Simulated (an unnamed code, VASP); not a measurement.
# Cross-check of BaF2 (V_K centre in BaF2) between VASP and the unnamed code, part 2 of 2

One calculation is typed for both programs; each brings its own data sets. How far apart do they land? The cell is taken from a series of runs on this material, whose earlier steps may have relaxed, scaled, displaced or heated it; both programs get it as it stands.

VASP 6.6.1 and the unnamed code.

So far: The starting structure; the unnamed code: single point, PBE0 form with 10 % exact exchange.

### 3. VASP: single point, PBE0 form with 10 % exact exchange

Level of this step: PBE0 form with an exact-exchange share of 0.1, spin-polarised from a ferromagnetic start; plane waves and PAW (Ba_sv, F) (VASP).

The same cell, functional, mesh and smearing now go to VASP, with its own data sets.

Lines of VASP's logs that name or quote its potential files are left out.

The run reads the wave functions of an earlier VASP run, which isn't shown here.

INCAR reads:

```
SYSTEM = BaF2
PREC = Accurate
ENCUT = 520
EDIFF = 1E-06
NELM = 100
ISMEAR = -1
SIGMA = 0.01
LREAL = Auto
ALGO = Normal
LHFCALC = .TRUE.
AEXX = 0.1
GGA = PE
LASPH = .TRUE.
NELECT = 191
NBANDS = 132
ISPIN = 2
MAGMOM = 0 0 0 -0 0 -0 0 0 0 0.47 0.47 0 0 0 0 0 0 0 0 0 0 0 0 0
PRECFOCK = Fast
LORBIT = 11
LWAVE = .FALSE.
LCHARG = .FALSE.
ISIF = 2
NUPDOWN = 1
```

POSCAR reads:

```
BaF2
1.0
    0.0000000000      6.2459912719      6.2459912719
    6.2459912719      0.0000000000      6.2459912719
    6.2459912719      6.2459912719      0.0000000000
Ba F
8 16
Direct
    0.0039243210      0.0039243210      0.0008797776
    0.0039243210      0.0039243210      0.4912715805
    0.9976687291      0.5023312709      0.0000000000
    0.9727905815      0.5272094185      0.5000000000
    0.5023312709      0.9976687291      0.0000000000
    0.5272094185      0.9727905815      0.5000000000
    0.4960756790      0.4960756790      0.9991202224
    0.4960756790      0.4960756790      0.5087284195
    0.1279611705      0.1279611705      0.1220388295
    0.3309500227      0.3309500227      0.4190499773
    0.1690499773      0.1690499773      0.5809500227
    0.3720388295      0.3720388295      0.8779611705
    0.1233128632      0.6278848124      0.1299939949
    0.3766871368      0.8721151876      0.3811916704
    0.1233128632      0.6278848124      0.6188083296
    0.3766871368      0.8721151876      0.8700060051
    0.6278848124      0.1233128632      0.1299939949
    0.8721151876      0.3766871368      0.3811916704
    0.6278848124      0.1233128632      0.6188083296
    0.8721151876      0.3766871368      0.8700060051
    0.6133608725      0.6133608725      0.1366391275
    0.8841631472      0.8841631472      0.3658368528
    0.6158368528      0.6158368528      0.6341631472
    0.8866391275      0.8866391275      0.8633608725
```

KPOINTS reads:

```
Automatic mesh
0
Gamma
1 1 1
0 0 0
```

Potentials, in the order of the species: Ba_sv and F (PBE family, release 64).

The run is started by

```sh
$ export OMP_NUM_THREADS=3
$ mpirun -np 1 vasp_gam
```

Numbers of over 12 decimals in the logs are rounded to 6 here.

What it wrote:

```text
[banner, memory and clock lines left out]
running    1 mpi-ranks, on    1 nodes
 distrk:  each k-point on    1 cores,    1 groups
 distr:  one band on    1 cores,    1 groups
 Offloading initialized ...    1 GPUs detected
 POSCAR found type information on POSCAR BaF
 POSCAR found :  2 types and      24 ions
 LDA part: xc-table for (Slater+PW92), standard interpolation
 found WAVECAR, reading the header
 POSCAR, INCAR and KPOINTS ok, starting setup
 FFT: planning ... GRIDC
 FFT: planning ... GRID_SOFT
 FFT: planning ... GRID
 reading WAVECAR
 the WAVECAR file was read successfully
 initial charge from wavefunction
 entering main loop
       N       E                     dE             d eps       ncg     rms          rms(c)
DAV:   1    -0.146917923543E+03   -0.14692E+03   -0.60144E-01   608   0.274E+00    0.117E+00
DAV:   2    -0.146916809835E+03    0.11137E-02   -0.14061E-01   600   0.117E+00    0.521E-01
DAV:   3    -0.146913735696E+03    0.30741E-02   -0.22995E-02   608   0.440E-01    0.392E-01
DAV:   4    -0.146911630078E+03    0.21056E-02   -0.23102E-03   648   0.153E-01    0.209E-01
DAV:   5    -0.146910685166E+03    0.94491E-03   -0.48104E-04   688   0.842E-02    0.117E-01
DAV:   6    -0.146910322847E+03    0.36232E-03   -0.16702E-04   656   0.520E-02    0.702E-02
DAV:   7    -0.146910187418E+03    0.13543E-03   -0.85439E-05   720   0.338E-02    0.434E-02
DAV:   8    -0.146910137146E+03    0.50272E-04   -0.28768E-05   672   0.223E-02    0.270E-02
DAV:   9    -0.146910117942E+03    0.19204E-04   -0.13572E-05   680   0.153E-02    0.173E-02
DAV:  10    -0.146910110703E+03    0.72390E-05   -0.57792E-06   592   0.103E-02    0.114E-02
DAV:  11    -0.146910107940E+03    0.27627E-05   -0.27219E-06   512   0.720E-03    0.770E-03
DAV:  12    -0.146910106889E+03    0.10512E-05   -0.14211E-06   448   0.519E-03    0.529E-03
DAV:  13    -0.146910106508E+03    0.38095E-06   -0.78994E-07   416   0.372E-03
   1 F= -.14691011E+03 E0= -.14691011E+03  d E =-.277167E-13  mag=     1.0000
```

Hardware: 1 × NVIDIA H100 80GB HBM3 (shared with other runs) with 1 MPI rank × 3 threads of AMD EPYC 7R13 (Zen 3), shared host.

OUTCAR, selected parts (step 3):

```text
NELECT = 191

 ion  position               nearest neighbor table
   1  0.004  0.004  0.001-  22 2.63   9 2.66  24 2.69  16 2.69  20 2.69  17 2.71  13 2.71  11 3.05
                             4 4.32   6 4.32   2 4.33   5 4.37   3 4.37   7 4.42   7 4.42   5 4.46
   2  0.004  0.004  0.491-  22 2.63   9 2.66  24 2.69  14 2.69  18 2.69  15 2.71  19 2.71  11 3.05
                             4 4.32   6 4.32   1 4.33   5 4.37   3 4.37   8 4.42   8 4.42   5 4.46
   3  0.998  0.502  0.000-   9 2.70  12 2.70  15 2.75  18 2.75  13 2.75  20 2.75  21 2.77  24 2.77
                             1 4.37   7 4.37   2 4.37   8 4.37   5 4.38   4 4.42   4 4.42   5 4.46
   4  0.973  0.527  0.500-  22 2.58  23 2.58  10 2.65  11 2.65  13 2.68  20 2.68  18 2.68  15 2.68
                             6 3.94   1 4.32   7 4.32   2 4.32   8 4.32   3 4.42   3 4.42   8 4.53
   5  0.502  0.998  0.000-   9 2.70  12 2.70  14 2.75  19 2.75  17 2.75  16 2.75  21 2.77  24 2.77
                             1 4.37   7 4.37   2 4.37   8 4.37   3 4.38   6 4.42   6 4.42   3 4.46
   6  0.527  0.973  0.500-  22 2.58  23 2.58  10 2.65  11 2.65  16 2.68  17 2.68  14 2.68  19 2.68
                             4 3.94   1 4.32   7 4.32   2 4.32   8 4.32   5 4.42   5 4.42   8 4.53
   7  0.496  0.496  0.999-  23 2.63  12 2.66  21 2.69  13 2.69  17 2.69  16 2.71  20 2.71  10 3.05
                             4 4.32   6 4.32   8 4.33   3 4.37   5 4.37   1 4.42   1 4.42   5 4.46
   8  0.496  0.496  0.509-  23 2.63  12 2.66  21 2.69  15 2.69  19 2.69  18 2.71  14 2.71  10 3.05
                             4 4.32   6 4.32   7 4.33   3 4.37   5 4.37   2 4.42   2 4.42   5 4.46
   9  0.128  0.128  0.122-   1 2.66   2 2.66   3 2.70   5 2.70
  10  0.331  0.331  0.419-   4 2.65   6 2.65   8 3.05   7 3.05
  11  0.169  0.169  0.581-   4 2.65   6 2.65   2 3.05   1 3.05
  12  0.372  0.372  0.878-   7 2.66   8 2.66   3 2.70   5 2.70
  13  0.123  0.628  0.130-   4 2.68   7 2.69   1 2.71   3 2.75
  14  0.377  0.872  0.381-   6 2.68   2 2.69   8 2.71   5 2.75
  15  0.123  0.628  0.619-   4 2.68   8 2.69   2 2.71   3 2.75
  16  0.377  0.872  0.870-   6 2.68   1 2.69   7 2.71   5 2.75
  17  0.628  0.123  0.130-   6 2.68   7 2.69   1 2.71   5 2.75
  18  0.872  0.377  0.381-   4 2.68   2 2.69   8 2.71   3 2.75
  19  0.628  0.123  0.619-   6 2.68   8 2.69   2 2.71   5 2.75
  20  0.872  0.377  0.870-   4 2.68   1 2.69   7 2.71   3 2.75
  21  0.613  0.613  0.137-   8 2.69   7 2.69   3 2.77   5 2.77
  22  0.884  0.884  0.366-   4 2.58   6 2.58   1 2.63   2 2.63
  23  0.616  0.616  0.634-   4 2.58   6 2.58   7 2.63   8 2.63
  24  0.887  0.887  0.863-   2 2.69   1 2.69   3 2.77   5 2.77

  LATTYP: Found a face centered cubic cell.
 ALAT       =    12.4919825438

 Subroutine GETGRP returns: Found  8 space group operations
 (whereof  2 operations were pure point group operations)

The static configuration has the point symmetry C_1h.
 The point group associated with its full space group is D_2h.

 Found      1 irreducible k-points:

   k-points           NKPTS =      1   k-points in BZ     NKDIM =      1   number of bands    NBANDS=    132

   dimension x,y,z NGX =    70 NGY =   70 NGZ =   70
   dimension x,y,z NGXF=   140 NGYF=  140 NGZF=  140

   ENCUT  =  520.0 eV  38.22 Ry    6.18 a.u.  16.42 16.42 16.42*2*pi/ulx,y,z

 k-points in reciprocal lattice and weights: Automatic mesh
   0.00000000  0.00000000  0.00000000       1.000

  exchange ACFDT corr.  =         0.00000000  see jH, gK, PRB 81, 115126

 average (electrostatic) potential at core
       1 -35.6518       2 -35.6518       3 -35.6036       4 -35.5122       5 -35.6036
       6 -35.5122       7 -35.6518       8 -35.6518       9 -74.3573      10 -77.0950
      11 -77.0950      12 -74.3573      13 -74.3061      14 -74.3061      15 -74.3061
      16 -74.3061      17 -74.3061      18 -74.3061      19 -74.3061      20 -74.3061
      21 -74.3445      22 -74.9535      23 -74.9535      24 -74.3445

 E-fermi :  -2.5084

 spin component 1
 k-point     1 :       0.0000    0.0000    0.0000
  band No.  band energies     occupation
    ...
     92      -2.9066      1.00000
     93      -2.8989      1.00000
     94      -2.8953      1.00000
     95      -2.8866      1.00000
     96      -2.8164      1.00000
     97       4.8009      0.00000
     98       5.3574      0.00000
     99       5.3907      0.00000
    100       5.4114      0.00000
    101       6.5001      0.00000
    ...

 spin component 2
 k-point     1 :       0.0000    0.0000    0.0000
  band No.  band energies     occupation
    ...
     91      -2.9028      1.00000
     92      -2.8945      1.00000
     93      -2.8917      1.00000
     94      -2.8831      1.00000
     95      -2.8156      1.00000
     96      -1.7069      0.00000
     97       4.8223      0.00000
     98       5.3791      0.00000
     99       5.3959      0.00000
    100       5.4195      0.00000
    ...

  Total        0.9473509      0.9473509     -2.3098268     -2.4268237      0.0000000      0.0000000
  in kB        3.1144929      3.1144929     -7.5937428     -7.9783796      0.0000000      0.0000000
  external PRESSURE =      -0.4549190 kB  Pullay stress =       0.0000000 kB

  energy-cutoff  :      520.00
  volume of cell :      487.34
      direct lattice vectors                 reciprocal lattice vectors
     0.000000000  6.245991272  6.245991272    -0.080051345  0.080051345  0.080051345
     6.245991272  0.000000000  6.245991272     0.080051345 -0.080051345  0.080051345
     6.245991272  6.245991272  0.000000000     0.080051345  0.080051345 -0.080051345

 POSITION                                       TOTAL-FORCE (eV/Angst)
 -----------------------------------------------------------------------------------
      0.03001      0.03001      0.04902        -0.031353     -0.031353      0.031532
      3.09299      3.09299      0.04902         0.031353      0.031353      0.031532
      3.13756      6.23143      9.36899         0.020387     -0.020387      0.000000
      6.41594      9.19904      9.36899        -0.002533      0.002533      0.000000
      6.23143      3.13756      9.36899        -0.020387      0.020387      0.000000
      9.19904      6.41594      9.36899         0.002533     -0.002533      0.000000
      9.33898      9.33898      6.19697         0.031353      0.031353     -0.031532
      6.27600      6.27600      6.19697        -0.031353     -0.031353     -0.031532
      1.56150      1.56150      1.59849        -0.000000      0.000000      0.019136
      4.68449      4.68449      4.13422        -0.000000      0.000000      0.071240
      4.68449      4.68449      2.11177        -0.000000      0.000000     -0.071240
      7.80749      7.80749      4.64750        -0.000000      0.000000     -0.019136
      4.73370      1.58215      4.69197        -0.014058     -0.001079     -0.010349
      7.82814      4.73370      7.80001        -0.001079     -0.014058      0.010349
      7.78683      4.63528      4.69197         0.001079      0.014058     -0.010349
     10.88127      7.78683      7.80001         0.014058      0.001079      0.010349
      1.58215      4.73370      4.69197        -0.001079     -0.014058     -0.010349
      4.73370      7.82814      7.80001        -0.014058     -0.001079      0.010349
      4.63528      7.78683      4.69197         0.014058      0.001079     -0.010349
      7.78683     10.88127      7.80001         0.001079      0.014058      0.010349
      4.68449      4.68449      7.66209        -0.000000      0.000000      0.009435
      7.80749      7.80749     11.04495        -0.000000      0.000000      0.055822
      7.80749      7.80749      7.69302        -0.000000      0.000000     -0.055822
     10.93048     10.93048     11.07588        -0.000000     -0.000000     -0.009435
 -----------------------------------------------------------------------------------
    total drift:                                0.000003     -0.000005     -0.000003

  FREE ENERGIE OF THE ION-ELECTRON SYSTEM (eV)
  ---------------------------------------------------
  free  energy   TOTEN  =      -146.9101065082 eV

  energy  without entropy=     -146.9101065082  energy(sigma->0) =     -146.91010651

 total charge
# of ion       s       p       d       tot
------------------------------------------
    1        1.994   5.645   0.197   7.836
    2        1.994   5.645   0.197   7.836
    3        1.992   5.644   0.178   7.814
    4        1.998   5.658   0.229   7.885
    5        1.992   5.644   0.178   7.814
    6        1.998   5.658   0.229   7.885
    7        1.994   5.645   0.197   7.836
    8        1.994   5.645   0.197   7.836
    9        1.736   4.375   0.000   6.111
   10        1.753   4.217   0.000   5.970
   11        1.753   4.217   0.000   5.970
   12        1.736   4.375   0.000   6.111
   13        1.736   4.370   0.000   6.106
   14        1.736   4.370   0.000   6.106
   15        1.736   4.370   0.000   6.106
   16        1.736   4.370   0.000   6.106
   17        1.736   4.370   0.000   6.106
   18        1.736   4.370   0.000   6.106
   19        1.736   4.370   0.000   6.106
   20        1.736   4.370   0.000   6.106
   21        1.735   4.366   0.000   6.101
   22        1.739   4.385   0.000   6.124
   23        1.739   4.385   0.000   6.124
   24        1.735   4.366   0.000   6.101
--------------------------------------------------
tot         43.766 114.833   1.601 160.200

 magnetization (x)
# of ion       s       p       d       tot
------------------------------------------
    1       -0.000   0.001   0.000   0.001
    2       -0.000   0.001   0.000   0.001
    3       -0.000   0.000  -0.000  -0.000
    4       -0.000  -0.000  -0.002  -0.003
    5       -0.000   0.000  -0.000  -0.000
    6       -0.000  -0.000  -0.002  -0.003
    7       -0.000   0.001   0.000   0.001
    8       -0.000   0.001   0.000   0.001
    9        0.000   0.000   0.000   0.000
   10        0.005   0.440   0.000   0.446
   11        0.005   0.440   0.000   0.446
   12        0.000   0.000   0.000   0.000
   13        0.000   0.001   0.000   0.001
   14        0.000   0.001   0.000   0.001
   15        0.000   0.001   0.000   0.001
   16        0.000   0.001   0.000   0.001
   17        0.000   0.001   0.000   0.001
   18        0.000   0.001   0.000   0.001
   19        0.000   0.001   0.000   0.001
   20        0.000   0.001   0.000   0.001
   21        0.000   0.003   0.000   0.003
   22        0.000   0.002   0.000   0.002
   23        0.000   0.002   0.000   0.002
   24        0.000   0.003   0.000   0.003
--------------------------------------------------
tot          0.010   0.908  -0.005   0.914
```

Harder data sets than Ba_sv exist (the GW ones), and pressures, volumes and forces can shift noticeably with them.

### 4. Comparison

Known differences besides the potentials themselves: exact exchange at q = 0 is treated differently, which shows on coarse meshes; VASP keeps PBE cores, the unnamed code makes them for the functional; the cutoff is 420 eV in the unnamed code and 520 eV in VASP (PREC = Accurate, projectors in real space); VASP takes a coarser grid for exact exchange (PRECFOCK = Fast); site moments are counted in spheres of each program's own size. Total energies have different zeros and are not compared.

Both answers:

| quantity | unnamed code | VASP | difference |
| --- | --- | --- | --- |
| total moment, fixed by the input (μB) | 1.00 | 1.00 | 0.00 |
| moment on F11 (μB) | 0.47 | 0.45 | +0.02 |
| moment on F10 (μB) | 0.47 | 0.45 | +0.02 |

Forces on 7 of the 24 atoms, those with the largest forces and the largest differences (eV/Å; atoms numbered as in POSCAR):

```
atom         unnamed x, y, z            VASP x, y, z
 Ba1     0.001, 0.001, 0.003   -0.031, -0.031, 0.032
 Ba7  -0.001, -0.001, -0.003    0.031, 0.031, -0.032
 Ba8    0.001, 0.001, -0.003  -0.031, -0.031, -0.032
 F10     0.000, 0.000, 0.007     0.000, 0.000, 0.071
 F11    0.000, 0.000, -0.007    0.000, 0.000, -0.071
 F22     0.000, 0.000, 0.017     0.000, 0.000, 0.056
 F23    0.000, 0.000, -0.017    0.000, 0.000, -0.056
```

The forces differ by 19 meV/Å r.m.s., where the r.m.s. force is 0.005 eV/Å in the unnamed code and 0.021 eV/Å in VASP: the atoms lie near their places of rest in the unnamed code, so a percentage would say little (all taken over all components). The cell carries a charge of +1 e against a uniform background, so its pressure also hangs on how the neutralising background is counted, and in a defect's cell a gap may be the spacing between its levels.

### 5. Results

- r.m.s. force difference (single point, PBE0 form with 10 % exact exchange): 19 meV/Å

**Reading.** The r.m.s. force difference is 19 meV/Å (single point, PBE0 form with 10 % exact exchange), beyond the 12 meV/Å picked in this series as the mark of a large difference. What causes the difference of the single point, PBE0 form with 10 % exact exchange pair stays open here. How closely two codes agree says nothing of how well the functional describes the real material.

[Lines on the potential files, build, host, timing and source positions are cut from VASP's logs without a mark.]

[Logs are printed without paths, hosts, clocks, repeated set-up lines and the standing remarks that a program may print on its own settings, such as how far it seeks lower states.]

[Hosts, paths, dates, database ids (printed as entryN), source tags and the programs' standing remarks are cut or masked in the printed files.]

[VASP runs that did not converge can be left out without a line of their own.]
